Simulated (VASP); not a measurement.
# YbAg (P4/mmm) in VASP: further runs, part 2 of 3

VASP 6.6.1.

### 3 Single point, PBEsol

This run uses another cell than the first one, of 26.15 Å³/atom.

Contents of INCAR:

```
PREC = Accurate ; ENCUT = 520
EDIFF = 1E-6 ; ISMEAR = -1
SIGMA = 0.1 ; LREAL = False
LASPH = True ; NELM = 80
ALGO = Normal ; ISIF = 2
LWAVE = False ; LCHARG = True
GGA = PS ; LELF = True
LVHAR = True ; NBANDS = 24
```

Contents of KPOINTS:

```
regular mesh
0
Gamma
  9 9 9
```

Contents of POSCAR:

```
YbAg
1.0
    3.7706675000      0.0000000000      0.0000000000
    0.0000000000      3.7706675000      0.0000000000
    0.0000000000      0.0000000000      3.6787000000
Yb Ag
1 1
Direct
    0.5000000000      0.5000000000      0.5000000000
    0.0000000000      0.0000000000      0.0000000000
```

Potentials or basis: VASP PAW PBE potentials, release 64 (Yb, Ag).

The run is started by

```bash
$ cat potpaw_PBE.64/Yb/POTCAR potpaw_PBE.64/Ag/POTCAR > POTCAR
$ mpirun -np 1 vasp_std > vasp.out
```

OUTCAR:

```text
PREC = Accurate
   ENCUT = 520
   EDIFF = 1E-6
   ISMEAR = -1
   LREAL = False
   LASPH = True
   NELM = 80
   ISIF = 2
   GGA = PS

 ion  position               nearest neighbor table
   1  0.500  0.500  0.500-   2 3.24   2 3.24   2 3.24   2 3.24   2 3.24   2 3.24   2 3.24   2 3.24

   2  0.000  0.000  0.000-   1 3.24   1 3.24   1 3.24   1 3.24   1 3.24   1 3.24   1 3.24   1 3.24

  LATTYP: Found a simple tetragonal cell.
 ALAT       =     3.7706675000
 C/A-ratio  =     0.9756097561

  Lattice vectors:

 A1 = (   3.7706675000,   0.0000000000,   0.0000000000)
 A2 = (   0.0000000000,   3.7706675000,   0.0000000000)
 A3 = (   0.0000000000,   0.0000000000,   3.6787000000)

Analysis of symmetry for initial positions (statically):
=====================================================================
 Subroutine PRICEL returns:
 Original cell was already a primitive cell.

 Routine SETGRP: Setting up the symmetry group for a
 simple tetragonal supercell.

 Subroutine GETGRP returns: Found 16 space group operations
 (whereof 16 operations were pure point group operations)
 out of a pool of 16 trial point group operations.

The static configuration has the point symmetry D_4h.

Analysis of symmetry for dynamics (positions and initial velocities):
=====================================================================
 Subroutine PRICEL returns:
 Original cell was already a primitive cell.

 Routine SETGRP: Setting up the symmetry group for a
 simple tetragonal supercell.

 Subroutine GETGRP returns: Found 16 space group operations
 (whereof 16 operations were pure point group operations)
 out of a pool of 16 trial point group operations.

The dynamic configuration has the point symmetry D_4h.

 Subroutine INISYM returns: Found 16 space group operations
 (whereof 16 operations are pure point group operations),
 and found     1 'primitive' translations

----------------------------------------------------------------------------------------

                                     Primitive cell

  volume of cell :      52.3035

  direct lattice vectors                    reciprocal lattice vectors
     3.770667500  0.000000000  0.000000000     0.265205033  0.000000000  0.000000000
     0.000000000  3.770667500  0.000000000     0.000000000  0.265205033  0.000000000
     0.000000000  0.000000000  3.678700000     0.000000000  0.000000000  0.271835159

  length of vectors
     3.770667500  3.770667500  3.678700000     0.265205033  0.265205033  0.271835159

  position of ions in fractional coordinates (direct lattice)
     0.500000000  0.500000000  0.500000000
     0.000000000  0.000000000  0.000000000

  ion indices of the primitive-cell ions
   primitive index   ion index
                 1           1
                 2           2

----------------------------------------------------------------------------------------

 KPOINTS: regular mesh

Automatic generation of k-mesh.
 Grid dimensions read from file:
 generate k-points for:    9    9    9

 Generating k-lattice:

  Cartesian coordinates                     Fractional coordinates (reciprocal lattice)
     0.029467226  0.000000000  0.000000000     0.111111111  0.000000000  0.000000000
     0.000000000  0.029467226  0.000000000     0.000000000  0.111111111  0.000000000
     0.000000000  0.000000000  0.030203907     0.000000000  0.000000000  0.111111111

  Length of vectors
     0.029467226  0.029467226  0.030203907

  Shift w.r.t. Gamma in fractional coordinates (k-lattice)
     0.000000000  0.000000000  0.000000000

 Subroutine IBZKPT returns following result:
 ===========================================

 Found     75 irreducible k-points:

 Following reciprocal coordinates:
            Coordinates               Weight
  0.000000  0.000000  0.000000      1.000000
  0.111111  0.000000  0.000000      4.000000
  0.222222  0.000000  0.000000      4.000000
  0.333333  0.000000  0.000000      4.000000
  0.444444  0.000000  0.000000      4.000000
  0.111111  0.111111  0.000000      4.000000
[... 16 lines left out ...]
  0.333333  0.111111  0.111111     16.000000
  0.444444  0.111111  0.111111     16.000000
 [... further k-points ...]
   k-points           NKPTS =     75   k-points in BZ     NKDIM =     75   number of bands    NBANDS=     24
   number of dos      NEDOS =    301   number of ions     NIONS =      2
   total plane-waves  NPLWV =  21952
   dimension x,y,z NGX =    28 NGY =   28 NGZ =   28
   dimension x,y,z NGXF=    56 NGYF=   56 NGZF=   56
   ions per type =               1   1
   NGX,Y,Z   is equivalent  to a cutoff of  12.34, 12.34, 12.65 a.u.
   NGXF,Y,Z  is equivalent  to a cutoff of  24.69, 24.69, 25.31 a.u.
 SYSTEM =  unknown system
   PREC   = accura    normal or accurate (medium, high low for compatibility)
   ISTART =      0    job   : 0-new  1-cont  2-samecut
   ICHARG =      2    charge: 1-file 2-atom 10-const
   ISPIN  =      1    spin polarized calculation?
   LNONCOLLINEAR =      F non collinear calculations
   LSORBIT =      F    spin-orbit coupling
   LASPH  =      T    aspherical Exc in radial PAW
   ENCUT  =  520.0 eV  38.22 Ry    6.18 a.u.   7.01  7.01  6.84*2*pi/ulx,y,z
   NELM   =     80;   NELMIN=  2; NELMDL= -5     # of ELM steps
   EDIFF  = 0.1E-05   stopping-criterion for ELM
   LREAL  =      F    real-space projection
   EDIFFG = 0.1E-04   stopping-criterion for IOM
   NSW    =      0    number of steps for IOM
   IBRION =     -1    ionic relax: 0-MD 1-quasi-New 2-CG
   NFREE  =      0    steps in history (QN), initial steepest desc. (CG)
   ISIF   =      2    stress and relaxation
   ISYM   =      2    0-nonsym 1-usesym 2-fastsym
   POTIM  = 0.5000    time-step for ionic-motion
   TEBEG  =    0.0;   TEEND  =   0.0 temperature during run
   PSTRESS=    0.0 pullay stress
   NELECT =      35.0000    total number of electrons
   NUPDOWN=      -1.0000    fix difference up-down
   EMIN   =  10.00;   EMAX   =-10.00  energy-range for DOS
   EFERMI =   0.00;   METHOD = LEGACY
   ISMEAR =    -1;   SIGMA  =   0.10  broadening in eV -4-tet -1-fermi 0-gaus
   EFERMI_NEDOS =   21; number of points for ismear=-14 and -15
   IALGO  =     38    algorithm
   IMIX   =      4    mixing-type and parameters
     AMIX     =   0.40;   BMIX     =  1.00
     AMIX_MAG =   1.60;   BMIX_MAG =  1.00
  volume/ion in A,a.u.               =      26.15       176.48
  Fermi-wavevector in a.u.,A,eV,Ry     =   1.431926  2.705948 27.897548  2.050412
  Thomas-Fermi vector in A             =   2.551609
   LORBIT       =      0    0 simple, 1 ext, 2 COOP (PROOUT), +10 PAW based schemes
   GGA     = PS    functional components
   LHFCALC =     F    Hartree Fock is set to
   AEXX    =    0.0000 exact exchange contribution
   IVDW    =     0    specifies the selected vdW correction
   LEPSILON=     F    determine dielectric tensor
   LRPA    =     F    only Hartree local field effects (RPA)
 non-spin polarized calculation
  energy-cutoff  :      520.00
  volume of cell :       52.30
 maximum number of plane-waves:      1422
   NGX = 15   NGY = 15   NGZ = 13

 number of electron      35.0000011 magnetization

 Free energy of the ion-electron system (eV)
  ---------------------------------------------------
  ext. energy  EPLUGINS =         0.00000000
  ---------------------------------------------------
  free energy    TOTEN  =        -7.79096000 eV

  energy without entropy =       -7.66016649  energy(sigma->0) =       -7.72556325

 E-fermi :   3.5987     XC(G=0): -10.5951

 val. band max:        3.5786153263   @ k =   0.4444   0.3333   0.4444
 cond. band min:       3.6050698435   @ k =   0.3333   0.2222   0.1111
 fundamental gap:      0.0264545172
 Fermi energy:         3.5987021554

 k-point     1 :       0.0000    0.0000    0.0000
  band No.  band energies     occupation
      1     -48.1447      2.00000
      2     -20.3820      2.00000
      3     -20.3820      2.00000
      4     -20.3673      2.00000
      5      -2.4823      2.00000
      6      -1.3818      2.00000
[... 16 lines left out ...]
     23       9.3904      0.00000
     24       9.3905      0.00000
[... 598 lines left out ...]
      2     -20.5312      2.00000
      3     -20.3860      2.00000
      4     -20.3770      2.00000
      5      -1.1586      2.00000
      6      -1.0946      2.00000
[... 16 lines left out ...]
     23       9.9519      0.00000
     24      12.6114      0.00000

 [... further k-points ...]

------------------------ aborting loop because EDIFF is reached ----------------------------------------

  FORCE on cell =-STRESS in cart. coord.  units (eV):
  Direction    XX          YY          ZZ          XY          YZ          ZX
  --------------------------------------------------------------------------------------
  -------------------------------------------------------------------------------------
  Total       -1.9356192     -1.9356192     -1.6890984      0.0000000      0.0000000      0.0000000
  in kB      -59.2924864    -59.2924864    -51.7409850      0.0000000      0.0000000      0.0000000
  external PRESSURE =     -56.7753193 kB  Pullay stress =       0.0000000 kB

 VOLUME and BASIS-vectors are now :
 -----------------------------------------------------------------------------
  energy-cutoff  :      520.00
  volume of cell :       52.30
      direct lattice vectors                 reciprocal lattice vectors
     3.770667500  0.000000000  0.000000000     0.265205033  0.000000000  0.000000000
     0.000000000  3.770667500  0.000000000     0.000000000  0.265205033  0.000000000
     0.000000000  0.000000000  3.678700000     0.000000000  0.000000000  0.271835159

 POSITION                                       TOTAL-FORCE (eV/Angst)
 -----------------------------------------------------------------------------------
      1.88533      1.88533      1.83935         0.000000      0.000000      0.000000
      0.00000      0.00000      0.00000         0.000000      0.000000      0.000000
 -----------------------------------------------------------------------------------
    total drift:                                0.000000      0.000000      0.000000

  FREE ENERGIE OF THE ION-ELECTRON SYSTEM (eV)
  ---------------------------------------------------
  free  energy   TOTEN  =        -7.7909599980 eV

  energy  without entropy=       -7.6601664925  energy(sigma->0) =       -7.72556325
```

stdout:

```text
POSCAR found type information on POSCAR YbAg
 POSCAR found :  2 types and       2 ions
 scaLAPACK will be used
 -----------------------------------------------------------------------------
|                                                                             |
|                                                                             |
|     You enforced a specific xc type in the INCAR file but a different       |
|     I HOPE YOU KNOW WHAT YOU ARE DOING!                                     |
|                                                                             |
 -----------------------------------------------------------------------------

 LDA part: xc-table for (Slater+PW92), standard interpolation
 POSCAR, INCAR and KPOINTS ok, starting setup
 FFT: planning ... GRIDC
 FFT: planning ... GRID_SOFT
 FFT: planning ... GRID
 WAVECAR not read
 entering main loop
```

Run time: 6.9 min. Hardware: 1 thread of Intel Xeon 8259CL, shared host; peak memory 0.25 GiB.

Results:

```yaml
Free_energy: -7.7910 eV
Pressure: -5.7 GPa
Band_gap_on_the_k_mesh: zero (an odd number of electrons rules out a gap without spin polarisation)
```

Stress tensor (GPa, compression positive):
```
-5.93  0.00  0.00
 0.00 -5.93  0.00
 0.00  0.00 -5.17
```

Levels at points of the mesh, in eV from the Fermi level:
```tsv
k point	band 15	band 16	band 17	band 18	band 19	band 20	band 21	band 22
(0.00, 0.00, 0.00)	-0.47	-0.47	-0.44	1.70	1.75	5.49	5.49	5.67
```

Caveat: the cell stands under tension; the PAW data sets were made with another functional, which shifts forces and pressure a little; spin-orbit coupling is left out, which moves the levels of the heavy elements. Spin polarisation is off, so any magnetic state and its effect on volume and gap are missing.

(Part 2 of 3 ends here.)
